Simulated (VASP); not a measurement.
# O (I4_1/amd) in VASP: single point with r2SCAN

Aim: the single point of O with r2SCAN.

All numbers are computed with VASP 6.6.1; they aren't measurements. Logs are shortened: lines on timing, memory, paths and dates and some standing lists are left out, and cuts for length are marked.

### Step 1. The cell of the first run

It takes space group I4_1/amd (No. 141, tetragonal). Conventional cell: a = 3.335 Å, b = 3.335 Å, c = 3.679 Å, α = 90.00°, β = 90.00°, γ = 90.00°. Within 2.5 Å of O (site symmetry -4m2) lie 4 O at 1.90 Å.

### Step 2. Single point, r2SCAN

Input file POSCAR:

```
O
1.0
    0.0000000000      2.3583028184      1.8394761984
    2.3583028184      0.0000000000      1.8394761984
    2.3583028184      2.3583028184      0.0000000000
O
2
Direct
    0.2500000000      0.2500000000      0.2500000000
    0.0000000000      0.0000000000      0.0000000000
```

Input file INCAR.step1:

```
PREC     = Accurate       # precision mode
ENCUT    = 520            # plane-wave cutoff, eV
ISMEAR   = 0              # smearing method
SIGMA    = 0.15           # smearing width, eV
LREAL    = F              # projectors in reciprocal space
LASPH    = T              # aspherical terms in the spheres
NELM     = 100            # most SCF steps
NBANDS   = 13             # bands
GGA      = PE             # functional
ALGO     = Normal         # electronic algorithm
EDIFF    = 1E-4           # SCF threshold, eV
LWAVE    = T              # write WAVECAR
LCHARG   = F              # write CHGCAR
```

Input file INCAR.step2:

```
PREC     = Accurate       # precision mode
ENCUT    = 520            # plane-wave cutoff, eV
EDIFF    = 1E-6           # SCF threshold, eV
ISMEAR   = 0              # smearing method
SIGMA    = 0.15           # smearing width, eV
LREAL    = F              # projectors in reciprocal space
LASPH    = T              # aspherical terms in the spheres
NELM     = 100            # most SCF steps
ALGO     = Normal         # electronic algorithm
ISIF     = 2              # what is computed and relaxed
LWAVE    = F              # write WAVECAR
LCHARG   = T              # write CHGCAR
METAGGA  = R2SCAN         # meta-GGA
LMIXTAU  = T            
LELF     = T              # ELF
LVHAR    = T            
NBANDS   = 13             # bands
ISTART   = 1
```

Input file KPOINTS:

```
regular mesh
0
Gamma
  20 20 20
```

Potentials or basis: VASP PAW PBE potentials, release 64 (O).

Started as:

```
cat potpaw_PBE.64/O/POTCAR > POTCAR
cp INCAR.step1 INCAR
mpirun -np 1 vasp_std > vasp.out
cp INCAR.step2 INCAR
mpirun -np 1 vasp_std > vasp.out
```

OUTCAR:

```text
PREC = Accurate
   ENCUT = 520
   EDIFF = 1E-6
   ISMEAR = 0
   LREAL = F
   LASPH = T
   NELM = 100
   ISIF = 2
   METAGGA = R2SCAN
   ISTART = 1

 ion  position               nearest neighbor table
   1  0.250  0.250  0.250-   2 1.90   2 1.90   2 1.90   2 1.90
   2  0.000  0.000  0.000-   1 1.90   1 1.90   1 1.90   1 1.90

  LATTYP: Found a body centered tetragonal cell.
 ALAT       =     3.3351438300
 C/A-ratio  =     1.1030865787

  Lattice vectors:

 A1 = (   0.0000000000,  -2.3583028184,  -1.8394761984)
 A2 = (   0.0000000000,   2.3583028184,  -1.8394761984)
 A3 = (   2.3583028184,   0.0000000000,   1.8394761984)

Analysis of symmetry for initial positions (statically):
=====================================================================
 Subroutine PRICEL returns:
 Original cell was already a primitive cell.

 Routine SETGRP: Setting up the symmetry group for a
 body centered tetragonal supercell.

 Subroutine GETGRP returns: Found 16 space group operations
 (whereof  8 operations were pure point group operations)
 out of a pool of 16 trial point group operations.

The static configuration has the point symmetry D_2d.
 The point group associated with its full space group is D_4h.

Analysis of symmetry for dynamics (positions and initial velocities):
=====================================================================
 Subroutine PRICEL returns:
 Original cell was already a primitive cell.

 Routine SETGRP: Setting up the symmetry group for a
 body centered tetragonal supercell.

 Subroutine GETGRP returns: Found 16 space group operations
 (whereof  8 operations were pure point group operations)
 out of a pool of 16 trial point group operations.

The dynamic configuration has the point symmetry D_2d.
 The point group associated with its full space group is D_4h.

 Subroutine INISYM returns: Found 16 space group operations
 (whereof  8 operations are pure point group operations),
 and found     1 'primitive' translations

----------------------------------------------------------------------------------------

                                     Primitive cell

  volume of cell :      20.4608

  direct lattice vectors                    reciprocal lattice vectors
     0.000000000  2.358302818  1.839476198    -0.212016878  0.212016878  0.271816510
     2.358302818  0.000000000  1.839476198     0.212016878 -0.212016878  0.271816510
     2.358302818  2.358302818  0.000000000     0.212016878  0.212016878 -0.271816510

  length of vectors
     2.990863566  2.990863566  3.335143830     0.404705483  0.404705483  0.404705483

  position of ions in fractional coordinates (direct lattice)
     0.250000000  0.250000000  0.250000000
     0.000000000  0.000000000  0.000000000

  ion indices of the primitive-cell ions
   primitive index   ion index
                 1           1
                 2           2

----------------------------------------------------------------------------------------

 KPOINTS: regular mesh

Automatic generation of k-mesh.
 Grid dimensions read from file:
 generate k-points for:   20   20   20

 Generating k-lattice:

  Cartesian coordinates                     Fractional coordinates (reciprocal lattice)
    -0.010600844  0.010600844  0.013590825     0.050000000  0.000000000  0.000000000
     0.010600844 -0.010600844  0.013590825     0.000000000  0.050000000  0.000000000
     0.010600844  0.010600844 -0.013590825    -0.000000000 -0.000000000  0.050000000

  Length of vectors
     0.020235274  0.020235274  0.020235274

  Shift w.r.t. Gamma in fractional coordinates (k-lattice)
     0.000000000  0.000000000  0.000000000

 Subroutine IBZKPT returns following result:
 ===========================================

 Found    641 irreducible k-points:

 Following reciprocal coordinates:
            Coordinates               Weight
  0.000000  0.000000  0.000000      1.000000
  0.050000  0.000000  0.000000      8.000000
  0.100000 -0.000000  0.000000      8.000000
  0.150000  0.000000  0.000000      8.000000
  0.200000 -0.000000  0.000000      8.000000
  0.250000  0.000000  0.000000      8.000000
[... 16 lines left out ...]
 -0.400000  0.050000  0.000000      8.000000
 -0.350000  0.050000  0.000000      8.000000
 [... further k-points ...]
   k-points           NKPTS =    641   k-points in BZ     NKDIM =    641   number of bands    NBANDS=     13
   number of dos      NEDOS =    301   number of ions     NIONS =      2
   total plane-waves  NPLWV =  16128
   dimension x,y,z NGX =    24 NGY =   24 NGZ =   28
   dimension x,y,z NGXF=    48 NGYF=   48 NGZF=   56
   ions per type =               2
   NGX,Y,Z   is equivalent  to a cutoff of  13.34, 13.34, 13.96 a.u.
   NGXF,Y,Z  is equivalent  to a cutoff of  26.68, 26.68, 27.91 a.u.
 SYSTEM =  unknown system
   PREC   = accura    normal or accurate (medium, high low for compatibility)
   ISTART =      1    job   : 0-new  1-cont  2-samecut
   ICHARG =      0    charge: 1-file 2-atom 10-const
   ISPIN  =      1    spin polarized calculation?
   LNONCOLLINEAR =      F non collinear calculations
   LSORBIT =      F    spin-orbit coupling
   LASPH  =      T    aspherical Exc in radial PAW
   ENCUT  =  520.0 eV  38.22 Ry    6.18 a.u.   5.56  5.56  6.20*2*pi/ulx,y,z
   NELM   =    100;   NELMIN=  2; NELMDL=  0     # of ELM steps
   EDIFF  = 0.1E-05   stopping-criterion for ELM
   LREAL  =      F    real-space projection
   EDIFFG = 0.1E-04   stopping-criterion for IOM
   NSW    =      0    number of steps for IOM
   IBRION =     -1    ionic relax: 0-MD 1-quasi-New 2-CG
   NFREE  =      0    steps in history (QN), initial steepest desc. (CG)
   ISIF   =      2    stress and relaxation
   ISYM   =      2    0-nonsym 1-usesym 2-fastsym
   POTIM  = 0.5000    time-step for ionic-motion
   TEBEG  =    0.0;   TEEND  =   0.0 temperature during run
   PSTRESS=    0.0 pullay stress
   NELECT =      12.0000    total number of electrons
   NUPDOWN=      -1.0000    fix difference up-down
   EMIN   =  10.00;   EMAX   =-10.00  energy-range for DOS
   EFERMI =   0.00;   METHOD = LEGACY
   ISMEAR =     0;   SIGMA  =   0.15  broadening in eV -4-tet -1-fermi 0-gaus
   EFERMI_NEDOS =   21; number of points for ismear=-14 and -15
   IALGO  =     38    algorithm
   IMIX   =      4    mixing-type and parameters
     AMIX     =   0.40;   BMIX     =  1.00
     AMIX_MAG =   1.60;   BMIX_MAG =  1.00
  volume/ion in A,a.u.               =      10.23        69.04
  Fermi-wavevector in a.u.,A,eV,Ry     =   1.370337  2.589562 25.549351  1.877824
  Thomas-Fermi vector in A             =   2.496132
   LORBIT       =      0    0 simple, 1 ext, 2 COOP (PROOUT), +10 PAW based schemes
   METAGGA = R2SCAN    functional components
   LHFCALC =     F    Hartree Fock is set to
   AEXX    =    0.0000 exact exchange contribution
   IVDW    =     0    specifies the selected vdW correction
   LEPSILON=     F    determine dielectric tensor
   LRPA    =     F    only Hartree local field effects (RPA)
 non-spin polarized calculation
 Gauss-broadening in eV      SIGMA  =   0.15
  energy-cutoff  :      520.00
  volume of cell :       20.46
 maximum number of plane-waves:       575
   NGX = 11   NGY = 11   NGZ = 13

 number of electron      12.0000001 magnetization

 Free energy of the ion-electron system (eV)
  ---------------------------------------------------
  ext. energy  EPLUGINS =         0.00000000
  ---------------------------------------------------
  free energy    TOTEN  =        -7.65537228 eV

  energy without entropy =       -7.64067242  energy(sigma->0) =       -7.64802235

 E-fermi :   0.3501     XC(G=0): -10.9777

 val. band max:        0.3497638202   @ k =  -0.3500   0.1500   0.1000
 cond. band min:       0.3502287465   @ k =  -0.1000   0.1500   0.0500
 fundamental gap:      0.0004649263
 Fermi energy:         0.3500507806

 k-point     1 :       0.0000    0.0000    0.0000
  band No.  band energies     occupation
      1     -22.4142      2.00000
      2     -14.3069      2.00000
      3      -4.0692      2.00000
      4      -4.0692      2.00000
      5      -2.5837      2.00000
      6      -1.1007      2.00000
      7       0.3781      0.79140
      8       0.3781      0.79132
      9      11.1308      0.00000
     10      22.0466      0.00000
     11      23.8380      0.00000
     12      23.8380      0.00000
     13      24.5649      0.00000

 k-point     2 :       0.0500    0.0000    0.0000
  band No.  band energies     occupation
      1     -22.3828      2.00000
      2     -14.3626      2.00000
      3      -4.1040      2.00000
      4      -4.0725      2.00000
      5      -2.6241      2.00000
      6      -1.0889      2.00000
      7       0.4058      0.59887
      8       0.4069      0.59182
      9      11.2241      0.00000
     10      21.8250      0.00000
     11      23.0923      0.00000
     12      24.1528      0.00000
     13      25.3879      0.00000

 k-point     3 :       0.1000   -0.0000    0.0000
  band No.  band energies     occupation
      1     -22.2894      2.00000
      2     -14.5251      2.00000
      3      -4.2021      2.00000
      4      -4.0901      2.00000
      5      -2.7397      2.00000
      6      -1.0473      2.00000
      7       0.4829      0.21022
      8       0.4941      0.17434
      9      11.4901      0.00000
     10      21.4051      0.00000
     11      22.1880      0.00000
     12      24.8421      0.00000
     13      26.3941      0.00000

 k-point     4 :       0.1500    0.0000    0.0000
  band No.  band energies     occupation
      1     -22.1373      2.00000
      2     -14.7818      2.00000
      3      -4.3470      2.00000
      4      -4.1393      2.00000
      5      -2.9153      2.00000
      6      -0.9568      2.00000
      7       0.5940      0.02146
      8       0.6345      0.00732
      9      11.8923      0.00000
     10      21.0018      0.00000
     11      21.3796      0.00000
     12      25.6623      0.00000
     13      26.9135      0.00000

 k-point     5 :       0.2000   -0.0000    0.0000
  band No.  band energies     occupation
      1     -21.9314      2.00000
      2     -15.1143      2.00000
      3      -4.5181      2.00000
      4      -4.2349      2.00000
      5      -3.1256      2.00000
      6      -0.7988      2.00000
      7       0.7203      0.00048
      8       0.8103      0.00001
      9      12.3844      0.00000
     10      20.6571      0.00000
     11      20.6728      0.00000
     12      26.5206      0.00000
     13      26.8153      0.00000
[... 257 lines left out ...]
 k-point    22 :      -0.4500    0.0500    0.0000
  band No.  band energies     occupation
      1     -20.5807      2.00000
      2     -16.9947      2.00000
      3      -5.2118      2.00000
      4      -5.0795      2.00000
      5      -3.7438      2.00000
      6       0.4340      0.42859
      7       1.1893      0.00000
      8       1.4011      0.00000
      9      14.8884      0.00000
     10      17.4806      0.00000
     11      20.0446      0.00000
     12      24.6797      0.00000
     13      29.0899      0.00000

 k-point    23 :      -0.4000    0.0500    0.0000
  band No.  band energies     occupation
      1     -20.7562      2.00000
      2     -16.7874      2.00000
      3      -5.1395      2.00000
      4      -4.9216      2.00000
      5      -3.7686      2.00000
      6       0.4340      0.42879
      7       1.1442      0.00000
      8       1.2749      0.00000
      9      14.4672      0.00000
     10      17.7901      0.00000
     11      20.0027      0.00000
     12      24.9428      0.00000
     13      29.0412      0.00000

 k-point    24 :      -0.3500    0.0500    0.0000
  band No.  band energies     occupation
      1     -21.0155      2.00000
      2     -16.4625      2.00000
      3      -5.0270      2.00000
      4      -4.7001      2.00000
      5      -3.7631      2.00000
      6       0.3058      1.32322
      7       1.0731      0.00000
      8       1.1493      0.00000
      9      13.9604      0.00000
     10      18.2328      0.00000
     11      19.9903      0.00000
     12      25.2673      0.00000
     13      28.9706      0.00000

 [... further k-points ...]
[... 5 lines left out ...]
  --------------------------------------------------------------------------------------
  -------------------------------------------------------------------------------------
  Total       -0.3314768     -0.3314768     -1.8212218      0.0000000      0.0000000      0.0000000
  in kB      -25.9561606    -25.9561606   -142.6100460      0.0000000      0.0000000      0.0000000
  external PRESSURE =     -64.8407891 kB  Pullay stress =       0.0000000 kB

 VOLUME and BASIS-vectors are now :
 -----------------------------------------------------------------------------
  energy-cutoff  :      520.00
  volume of cell :       20.46
      direct lattice vectors                 reciprocal lattice vectors
     0.000000000  2.358302818  1.839476198    -0.212016878  0.212016878  0.271816510
     2.358302818  0.000000000  1.839476198     0.212016878 -0.212016878  0.271816510
     2.358302818  2.358302818  0.000000000     0.212016878  0.212016878 -0.271816510

 POSITION                                       TOTAL-FORCE (eV/Angst)
 -----------------------------------------------------------------------------------
      1.17915      1.17915      0.91974        -0.000000     -0.000000     -0.000000
      0.00000      0.00000      0.00000         0.000000      0.000000      0.000000
 -----------------------------------------------------------------------------------
    total drift:                               -0.000000      0.000000      0.000000

  FREE ENERGIE OF THE ION-ELECTRON SYSTEM (eV)
  ---------------------------------------------------
  free  energy   TOTEN  =        -7.6553722757 eV

  energy  without entropy=       -7.6406724179  energy(sigma->0) =       -7.64802235
```

Wall time 13 min (1 thread of AMD EPYC 7R43 (Zen 3), shared host); peak memory 0.21 GiB.

Results:

* Free energy: -7.6554 eV
* Pressure: -6.5 GPa
* Band gap on the k mesh: zero (band 6 reaches 0.63 eV, above the bottom of band 7 at -0.23 eV)

Caveat: the PAW data sets were made with another functional, which shifts forces and pressure a little.
